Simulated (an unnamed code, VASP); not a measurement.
**AlBO3: VASP beside the unnamed code**

One calculation is typed for both programs; each brings its own data sets. How far apart do they land? The cell is taken from a series of runs on this material, whose earlier steps may have relaxed, scaled, displaced or heated it; both programs get it as it stands.

Main program and level: unnamed code; plane waves, with VASP 6.6.1 beside it; PBE.

## Step 1: Starting point

Symmetry: R-3c, No. 167, trigonal system. The conventional cell has a = 4.464 Å, b = 4.464 Å, c = 13.745 Å, α = 90.00°, β = 90.00°, γ = 120.00°. Al has 6 O at 1.92 Å nearest. Nearest to B lie 3 O at 1.38 Å. Nearest to O lie 1 B at 1.38 Å and 2 Al at 1.92 Å. Farther neighbours and most contacts between anions are not listed.

Structure file:

```
Al B O
1.0
     2.23190    1.28859    4.58167
    -2.23190    1.28859    4.58167
     0.00000   -2.57718    4.58167
Al B O
2 2 6
Direct
  0.00000 0.00000 0.00000
  0.50000 0.50000 0.50000
  0.25000 0.25000 0.25000
  0.75000 0.75000 0.75000
  0.94098 0.55902 0.25000
  0.25000 0.94098 0.55902
  0.55902 0.25000 0.94098
  0.05902 0.44098 0.75000
  0.75000 0.05902 0.44098
  0.44098 0.75000 0.05902
```

## Step 2: VASP: dielectric response, PBE

The response to a field tests empty states and converges slowly with the mesh.

Lines of VASP's logs that name or quote its potential files are left out.

The input, INCAR:

```
SYSTEM = AlBO3
PREC = Accurate
ENCUT = 520
EDIFF = 1E-08
NELM = 120
ISMEAR = 0
SIGMA = 0.01
LREAL = .FALSE.
ALGO = Normal
GGA = PE
NBANDS = 34
LORBIT = 11
LWAVE = .FALSE.
LCHARG = .FALSE.
ISIF = 2
LEPSILON = .TRUE.
LASPH = .TRUE.
GGA_COMPAT = .FALSE.
EFERMI = MIDGAP
KPAR = 2
```

The input, POSCAR:

```
AlBO3
1.0
    2.2319000000      1.2885880658      4.5816666667
   -2.2319000000      1.2885880658      4.5816666667
    0.0000000000     -2.5771761316      4.5816666667
Al B O
2 2 6
Direct
    0.0000000000      0.0000000000      0.0000000000
    0.5000000000      0.5000000000      0.5000000000
    0.2500000000      0.2500000000      0.2500000000
    0.7500000000      0.7500000000      0.7500000000
    0.9409800000      0.5590200000      0.2500000000
    0.2500000000      0.9409800000      0.5590200000
    0.5590200000      0.2500000000      0.9409800000
    0.0590200000      0.4409800000      0.7500000000
    0.7500000000      0.0590200000      0.4409800000
    0.4409800000      0.7500000000      0.0590200000
```

The input, KPOINTS:

```
Automatic mesh
0
Gamma
6 6 6
0 0 0
```

PAW data sets: Al, B and O (PBE family, release 64).

The run is started by

```console
$ mpirun -np 2 vasp_std
```

Numbers of over 12 decimals in the logs are rounded to 6 here.

The log of the run:

```text
[banner, memory and clock lines left out]
running    2 mpi-ranks, on    1 nodes
 distrk:  each k-point on    1 cores,    2 groups
 distr:  one band on    1 cores,    1 groups

 POSCAR found type information on POSCAR AlB O
 POSCAR found :  3 types and      10 ions
 LDA part: xc-table for (Slater+PW92), standard interpolation
 POSCAR, INCAR and KPOINTS ok, starting setup
 FFT: planning ... GRIDC
 FFT: planning ... GRID_SOFT
 FFT: planning ... GRID
 WAVECAR not read
 entering main loop
       N       E                     dE             d eps       ncg     rms          rms(c)
DAV:   1     0.232953200861E+03    0.23295E+03   -0.26014E+04  2200   0.135E+03
DAV:   2    -0.715656628330E+02   -0.30452E+03   -0.29151E+03  2762   0.307E+02
DAV:   3    -0.848379854560E+02   -0.13272E+02   -0.13196E+02  2764   0.643E+01
DAV:   4    -0.849464007455E+02   -0.10842E+00   -0.10836E+00  2680   0.662E+00
DAV:   5    -0.849476245401E+02   -0.12238E-02   -0.12236E-02  2746   0.693E-01    0.176E+01
DAV:   6    -0.776599199890E+02    0.72877E+01   -0.25013E+01  2550   0.274E+01    0.629E+00
DAV:   7    -0.775863015605E+02    0.73618E-01   -0.73597E-01  2684   0.473E+00    0.357E+00
DAV:   8    -0.775883390358E+02   -0.20375E-02   -0.13804E-01  2642   0.255E+00    0.702E-01
DAV:   9    -0.775905294642E+02   -0.21904E-02   -0.17533E-02  2688   0.827E-01    0.303E-01
DAV:  10    -0.775909782708E+02   -0.44881E-03   -0.21459E-03  2636   0.272E-01    0.177E-01
DAV:  11    -0.775910660390E+02   -0.87768E-04   -0.60886E-04  2566   0.151E-01    0.541E-02
DAV:  12    -0.775910722661E+02   -0.62271E-05   -0.57688E-05  2776   0.473E-02    0.510E-03
DAV:  13    -0.775910733782E+02   -0.11121E-05   -0.19306E-06  2598   0.898E-03    0.292E-03
DAV:  14    -0.775910733309E+02    0.47327E-07   -0.14798E-07  2776   0.255E-03    0.695E-04
DAV:  15    -0.775910733254E+02    0.54747E-08   -0.11726E-07  2578   0.188E-03    0.552E-04
DAV:  16    -0.775910733042E+02    0.21184E-07   -0.14499E-08  1510   0.742E-04    0.568E-05
DAV:  17    -0.775910733018E+02    0.24384E-08   -0.13942E-09  1346   0.220E-04
   1 F= -.77591073E+02 E0= -.77591073E+02  d E =0.000000E+00
 Linear response reoptimize wavefunctions to high precision
DAV:   1    -0.775910733008E+02    0.94406E-09   -0.26244E-10  1340   0.857E-05
DAV:   2    -0.775910733008E+02    0.17280E-10   -0.35597E-11  1270   0.349E-05
 Linear response G [H, r] |phi>, progress :
  Direction:   1
       N       E                     dE             d eps       ncg     rms
RMM:   1    -0.199873619513E+03   -0.19987E+03    0.85086E+01  5023   0.956E+01
RMM:   2    -0.173209348383E+03    0.26664E+02   -0.10772E+01  3731   0.185E+01
RMM:   3    -0.173256061061E+03   -0.46713E-01   -0.12350E-01  3801   0.183E+00
RMM:   4    -0.173257457849E+03   -0.13968E-02   -0.66676E-04  3952   0.240E-01
RMM:   5    -0.173257491750E+03   -0.33901E-04    0.11105E-03  3972   0.404E-02
RMM:   6    -0.173257478411E+03    0.13339E-04    0.13010E-03  4033   0.122E-02
RMM:   7    -0.173257480413E+03   -0.20016E-05    0.12813E-03  4031   0.856E-03
RMM:   8    -0.173257481018E+03   -0.60556E-06    0.12661E-03  4035   0.809E-03
RMM:   9    -0.173257479843E+03    0.11751E-05    0.12164E-03  3738   0.804E-03
RMM:  10    -0.173257484528E+03   -0.46851E-05    0.93511E-04  3649   0.805E-03
 Linear response G [H, r] |phi>, progress :
  Direction:   2
       N       E                     dE             d eps       ncg     rms
RMM:   1    -0.202678597292E+03   -0.20268E+03    0.64255E+01  5065   0.955E+01
RMM:   2    -0.173997915508E+03    0.28681E+02   -0.10683E+01  3716   0.186E+01
RMM:   3    -0.174041312911E+03   -0.43397E-01   -0.12436E-01  3802   0.183E+00
RMM:   4    -0.174042757306E+03   -0.14444E-02   -0.40518E-03  3937   0.244E-01
RMM:   5    -0.174042768899E+03   -0.11593E-04   -0.19834E-03  3965   0.405E-02
RMM:   6    -0.174042794703E+03   -0.25804E-04   -0.21833E-03  4017   0.118E-02
RMM:   7    -0.174042792140E+03    0.25624E-05   -0.21556E-03  4022   0.795E-03
RMM:   8    -0.174042791854E+03    0.28623E-06   -0.21502E-03  4022   0.746E-03
RMM:   9    -0.174042792942E+03   -0.10883E-05   -0.21530E-03  3750   0.740E-03
RMM:  10    -0.174042783955E+03    0.89869E-05   -0.20459E-03  3637   0.740E-03
 Linear response G [H, r] |phi>, progress :
  Direction:   3
       N       E                     dE             d eps       ncg     rms
RMM:   1    -0.183757342445E+03   -0.18376E+03    0.20946E+02  4823   0.951E+01
RMM:   2    -0.172968254465E+03    0.10789E+02   -0.75407E+00  3644   0.157E+01
RMM:   3    -0.173016158849E+03   -0.47904E-01   -0.93344E-02  3775   0.159E+00
RMM:   4    -0.173017690698E+03   -0.15318E-02   -0.10915E-02  3973   0.232E-01
RMM:   5    -0.173017703319E+03   -0.12622E-04   -0.87834E-03  3995   0.395E-02
RMM:   6    -0.173017705790E+03   -0.24706E-05   -0.87573E-03  4034   0.117E-02
RMM:   7    -0.173017697474E+03    0.83157E-05   -0.86738E-03  4047   0.798E-03
RMM:   8    -0.173017695722E+03    0.17523E-05   -0.86626E-03  3997   0.746E-03
RMM:   9    -0.173017695576E+03    0.14552E-06   -0.86996E-03  3689   0.740E-03
RMM:  10    -0.173017692897E+03    0.26793E-05   -0.89043E-03  3604   0.740E-03
 Linear response to external field (no local field effect), progress :
  Direction:   1
       N       E                     dE             d eps       ncg     rms          rms(c)
[...]
RMM:   4    -0.524266888477E+00   -0.21011E-05   -0.27509E-06  3914   0.657E-03
RMM:   5    -0.524266931297E+00   -0.42820E-07   -0.17945E-07  3844   0.132E-03
RMM:   6    -0.524266932861E+00   -0.15638E-08   -0.10966E-07  3523   0.508E-04
RMM:   7    -0.524266932864E+00   -0.30401E-11   -0.10722E-07  3103   0.411E-04
RMM:   8    -0.524266932878E+00   -0.14264E-10   -0.10799E-07  2934   0.402E-04
RMM:   9    -0.524266932882E+00   -0.40145E-11   -0.10657E-07  2921   0.401E-04
RMM:  10    -0.524266932883E+00   -0.11655E-11   -0.98492E-08  2952   0.401E-04
 change of polarisation eV/A/(eV/A) component  1 :     1.049    -0.041     0.003
 dielectric tensor                  component  1 :     3.400    -0.093     0.006
 Linear response to external field (no local field effect), progress :
  Direction:   2
       N       E                     dE             d eps       ncg     rms          rms(c)
RMM:   1    -0.527567089472E+00   -0.52757E+00   -0.14677E+00  4068   0.296E+00
RMM:   2    -0.531146837090E+00   -0.35797E-02   -0.93268E-03  3715   0.437E-01
RMM:   3    -0.531260388777E+00   -0.11355E-03   -0.12144E-04  3801   0.474E-02
RMM:   4    -0.531262608525E+00   -0.22197E-05   -0.28738E-06  3934   0.673E-03
RMM:   5    -0.531262654291E+00   -0.45766E-07   -0.16461E-07  3862   0.132E-03
RMM:   6    -0.531262655835E+00   -0.15449E-08   -0.88593E-08  3555   0.468E-04
 change of polarisation eV/A/(eV/A) component  2 :    -0.041     1.063    -0.040
 dielectric tensor                  component  2 :    -0.093     3.432    -0.092
 Linear response to external field (no local field effect), progress :
  Direction:   3
       N       E                     dE             d eps       ncg     rms          rms(c)
RMM:   1    -0.456857371557E+00   -0.45686E+00   -0.11322E+00  4046   0.280E+00
RMM:   2    -0.460884234975E+00   -0.40269E-02   -0.77311E-03  3663   0.402E-01
RMM:   3    -0.460977929028E+00   -0.93694E-04   -0.10030E-04  3822   0.462E-02
RMM:   4    -0.460979673208E+00   -0.17442E-05   -0.22691E-06  3925   0.648E-03
RMM:   5    -0.460979708513E+00   -0.35305E-07   -0.12237E-07  3870   0.126E-03
RMM:   6    -0.460979709890E+00   -0.13770E-08   -0.59180E-08  3575   0.455E-04
 change of polarisation eV/A/(eV/A) component  3 :     0.003    -0.040     0.922
 dielectric tensor                  component  3 :     0.006    -0.092     3.110
 Linear response to external field, progress :
  Direction:   1
       N       E                     dE             d eps       ncg     rms          rms(c)
RMM:   1    -0.523848512097E+00   -0.52385E+00   -0.14549E+00  8635   0.295E+00
RMM:   2    -0.527653985493E+00   -0.38055E-02   -0.90450E-03  7921   0.432E-01    0.125E+00
RMM:   3    -0.513383769641E+00    0.14270E-01   -0.41782E-02  8080   0.944E-01    0.703E-01
RMM:   4    -0.524059466994E+00   -0.10676E-01   -0.43114E-03  8289   0.379E-01    0.336E-01
RMM:   5    -0.543984921558E+00   -0.19925E-01   -0.25021E-03  8161   0.288E-01    0.485E-02
RMM:   6    -0.546059765154E+00   -0.20748E-02   -0.16829E-04  8141   0.641E-02    0.162E-02
RMM:   7    -0.546050234438E+00    0.95307E-05   -0.21996E-05  8371   0.192E-02    0.431E-03
RMM:   8    -0.546211019988E+00   -0.16079E-03   -0.30907E-06  8380   0.621E-03    0.137E-03
RMM:   9    -0.546228563353E+00   -0.17543E-04   -0.12328E-06  8529   0.183E-03    0.184E-04
RMM:  10    -0.546230439120E+00   -0.18758E-05   -0.60118E-06  8436   0.555E-04    0.516E-05
RMM:  11    -0.546230954833E+00   -0.51571E-06   -0.10920E-05  7564   0.397E-04    0.106E-05
RMM:  12    -0.546231026645E+00   -0.71812E-07   -0.35789E-06  6459   0.378E-04    0.301E-06
 change of polarisation eV/A/(eV/A) component  1 :     1.005    -0.019    -0.020
 dielectric tensor                  component  1 :     3.301    -0.044    -0.045
 Linear response to external field, progress :
  Direction:   2
       N       E                     dE             d eps       ncg     rms          rms(c)
RMM:   1    -0.523901786218E+00   -0.52390E+00   -0.14555E+00  8655   0.295E+00
RMM:   2    -0.527653325942E+00   -0.37515E-02   -0.90686E-03  7905   0.432E-01    0.125E+00
RMM:   3    -0.513407519085E+00    0.14246E-01   -0.42018E-02  8072   0.944E-01    0.703E-01
RMM:   4    -0.524065157741E+00   -0.10658E-01   -0.43611E-03  8298   0.379E-01    0.336E-01
RMM:   5    -0.543988623263E+00   -0.19923E-01   -0.25393E-03  8155   0.288E-01    0.484E-02
RMM:   6    -0.546061659326E+00   -0.20730E-02   -0.18460E-04  8165   0.641E-02    0.162E-02
RMM:   7    -0.546050879195E+00    0.10780E-04   -0.29024E-05  8375   0.191E-02    0.432E-03
RMM:   8    -0.546211446648E+00   -0.16057E-03   -0.76153E-06  8350   0.621E-03    0.137E-03
RMM:   9    -0.546229106336E+00   -0.17660E-04   -0.59342E-06  8534   0.182E-03    0.184E-04
RMM:  10    -0.546230955332E+00   -0.18490E-05   -0.84064E-06  8433   0.551E-04    0.471E-05
RMM:  11    -0.546231465368E+00   -0.51004E-06   -0.84810E-06  7497   0.387E-04    0.104E-05
RMM:  12    -0.546231506042E+00   -0.40674E-07   -0.43056E-06  6460   0.370E-04    0.275E-06
 change of polarisation eV/A/(eV/A) component  2 :    -0.019     1.005     0.000
 dielectric tensor                  component  2 :    -0.044     3.301     0.000
 Linear response to external field, progress :
  Direction:   3
       N       E                     dE             d eps       ncg     rms          rms(c)
RMM:   1    -0.456857371557E+00   -0.45686E+00   -0.11322E+00  4046   0.280E+00
RMM:   2    -0.460884230158E+00   -0.40269E-02   -0.77311E-03  3663   0.402E-01    0.105E+00
RMM:   3    -0.450735261268E+00    0.10149E-01   -0.10447E-02  3649   0.529E-01    0.626E-01
RMM:   4    -0.474742329028E+00   -0.24007E-01   -0.15653E-02  3831   0.647E-01    0.103E-01
RMM:   5    -0.479828522769E+00   -0.50862E-02   -0.22362E-04  3705   0.908E-02    0.108E-02
RMM:   6    -0.480294904068E+00   -0.46638E-03   -0.43836E-06  3958   0.137E-02    0.505E-03
RMM:   7    -0.480515250670E+00   -0.22035E-03   -0.10007E-06  3931   0.625E-03    0.589E-04
RMM:   8    -0.480526011899E+00   -0.10761E-04   -0.54653E-08  3992   0.748E-04    0.308E-04
RMM:   9    -0.480533513310E+00   -0.75014E-05   -0.51377E-08  3946   0.634E-04    0.246E-05
RMM:  10    -0.480533385759E+00    0.12755E-06   -0.92346E-08  3208   0.350E-04    0.113E-05
RMM:  11    -0.480533466746E+00   -0.80987E-07   -0.35220E-07  3083   0.344E-04    0.121E-06
 change of polarisation eV/A/(eV/A) component  3 :     0.003    -0.040     0.879
 dielectric tensor                  component  3 :     0.006    -0.093     3.011
 Born effective charges drift removed
```

From OUTCAR (step 2):

```text
ion  position               nearest neighbor table
   1  0.000  0.000  0.000-   6 1.92   9 1.92   8 1.92   5 1.92   7 1.92  10 1.92
   2  0.500  0.500  0.500-   7 1.92  10 1.92   8 1.92   5 1.92   9 1.92   6 1.92
   3  0.250  0.250  0.250-   6 1.38   7 1.38   5 1.38
   4  0.750  0.750  0.750-   9 1.38  10 1.38   8 1.38
   5  0.941  0.559  0.250-   3 1.38   2 1.92   1 1.92
   6  0.250  0.941  0.559-   3 1.38   1 1.92   2 1.92
   7  0.559  0.250  0.941-   3 1.38   2 1.92   1 1.92
   8  0.059  0.441  0.750-   4 1.38   2 1.92   1 1.92
   9  0.750  0.059  0.441-   4 1.38   1 1.92   2 1.92
  10  0.441  0.750  0.059-   4 1.38   2 1.92   1 1.92

  LATTYP: Found a trigonal (rhomboedric) cell.
 ALAT       =     5.2567581510
 COS(alpha) =     0.6394682916

 Subroutine GETGRP returns: Found 12 space group operations
 (whereof  6 operations were pure point group operations)

The static configuration has the point symmetry S_6 .
 The point group associated with its full space group is D_3d.

 Found     32 irreducible k-points:

   k-points           NKPTS =     32   k-points in BZ     NKDIM =     32   number of bands    NBANDS=     34

   dimension x,y,z NGX =    40 NGY =   40 NGZ =   40
   dimension x,y,z NGXF=    80 NGYF=   80 NGZF=   80

   ENCUT  =  520.0 eV  38.22 Ry    6.18 a.u.   9.77  9.77  9.77*2*pi/ulx,y,z

   NELECT =      48.0000    total number of electrons

 k-points in reciprocal lattice and weights: Automatic mesh
   0.00000000  0.00000000  0.00000000       0.005
   0.16666667 -0.00000000  0.00000000       0.028
   0.33333333 -0.00000000  0.00000000       0.028
   0.50000000  0.00000000 -0.00000000       0.014
   0.16666667  0.16666667  0.00000000       0.028
   0.33333333  0.16666667 -0.00000000       0.056
   0.50000000  0.16666667  0.00000000       0.056
  -0.33333333  0.16666667  0.00000000       0.056
  -0.16666667  0.16666667  0.00000000       0.028
[...]
-0.33333333  0.50000000  0.33333333       0.028
   0.50000000  0.50000000  0.50000000       0.005

 average (electrostatic) potential at core
       1 -73.2189       2 -73.2189       3 -26.8272       4 -26.8272       5 -68.9017
       6 -68.9017       7 -68.9017       8 -68.9017       9 -68.9017      10 -68.9017

  Total        3.8114377      3.8114377      2.6873439      0.0000000     -0.0000000      0.0000000
  in kB       77.2388562     77.2388562     54.4590746      0.0000000     -0.0000000      0.0000000
  external PRESSURE =      69.6455957 kB  Pullay stress =       0.0000000 kB

  energy-cutoff  :      520.00
  volume of cell :       79.06
      direct lattice vectors                 reciprocal lattice vectors
     2.231900000  1.288588066  4.581666667     0.224024374  0.129340533  0.072753729
    -2.231900000  1.288588066  4.581666667    -0.224024374  0.129340533  0.072753729
     0.000000000 -2.577176132  4.581666667     0.000000000 -0.258681065  0.072753729

 POSITION                                       TOTAL-FORCE (eV/Angst)
 -----------------------------------------------------------------------------------
      0.00000      0.00000      0.00000         0.000000     -0.000000     -0.000000
      0.00000      0.00000      6.87250         0.000000      0.000000     -0.000000
      0.00000      0.00000      3.43625         0.000000      0.000000     -0.000000
      0.00000      0.00000     10.30875         0.000000     -0.000000     -0.000000
      0.85250      1.28859      8.01792        -0.105450      0.000000     -0.000000
     -1.54220      0.09399      8.01792         0.052725     -0.091322     -0.000000
      0.68970     -1.38258      8.01792         0.052725      0.091322     -0.000000
     -0.85250     -1.28859      5.72708         0.105450     -0.000000      0.000000
      1.54220     -0.09399      5.72708        -0.052725      0.091322     -0.000000
     -0.68970      1.38258      5.72708        -0.052725     -0.091322     -0.000000
 -----------------------------------------------------------------------------------
    total drift:                               -0.000000      0.000000     -0.000000

 MACROSCOPIC STATIC DIELECTRIC TENSOR (including local field effects in DFT)
 ------------------------------------------------------
           3.300859    -0.000000     0.000000
          -0.000000     3.300859    -0.000000
           0.000000    -0.000000     3.010859
 ------------------------------------------------------

 PIEZOELECTRIC TENSOR (including local field effects)  for field in x, y, z        (C/m^2)
          XX          YY          ZZ          XY          YZ          ZX
  --------------------------------------------------------------------------------
  x     0.00000     0.00000     0.00000     0.00000     0.00000     0.00000
  y     0.00000     0.00000     0.00000     0.00000     0.00000     0.00000
  z     0.00000     0.00000     0.00000     0.00000     0.00000     0.00000

 BORN EFFECTIVE CHARGES (including local field effects) (in |e|, cummulative output)
 ---------------------------------------------------------------------------------
 ion    1
    1     3.20539    -0.24091    -0.00000
    2     0.24091     3.20539     0.00000
    3     0.00000     0.00000     3.08568
 ion    2
    1     3.20539     0.24091     0.00000
    2    -0.24091     3.20539     0.00000
    3     0.00000     0.00000     3.08568
 ion    3
    1     2.73338     0.00000     0.00000
    2     0.00000     2.73338    -0.00000
    3     0.00000     0.00000     1.30491
 ion    4
    1     2.73338     0.00000     0.00000
    2     0.00000     2.73338    -0.00000
    3     0.00000     0.00000     1.30491
 ion    5
    1    -2.35380     0.00000     0.00000
    2     0.00000    -1.60538    -0.28271
    3     0.00000    -0.22143    -1.46353
 ion    6
    1    -1.79249     0.32407     0.24484
    2     0.32407    -2.16669     0.14136
    3     0.19177     0.11072    -1.46353
 ion    7
    1    -1.79249    -0.32407    -0.24484
    2    -0.32407    -2.16669     0.14136
    3    -0.19177     0.11072    -1.46353
 ion    8
    1    -2.35380     0.00000     0.00000
    2     0.00000    -1.60538    -0.28271
    3     0.00000    -0.22143    -1.46353
 ion    9
    1    -1.79249     0.32407     0.24484
    2     0.32407    -2.16669     0.14136
    3     0.19177     0.11072    -1.46353
 ion   10
    1    -1.79249    -0.32407    -0.24484
    2    -0.32407    -2.16669     0.14136
    3    -0.19177     0.11072    -1.46353
```

[end of part 1 of 2]

[Lines on the potential files, build, host, timing and source positions are cut from VASP's logs without a mark.]

[Logs are printed without paths, hosts, clocks, repeated set-up lines and the standing remarks that a program may print on its own settings, such as how far it seeks lower states.]

[Hosts, paths, dates, database ids (printed as entryN), source tags and the programs' standing remarks are cut or masked in the printed files.]

[VASP runs that did not converge can be left out without a line of their own.]
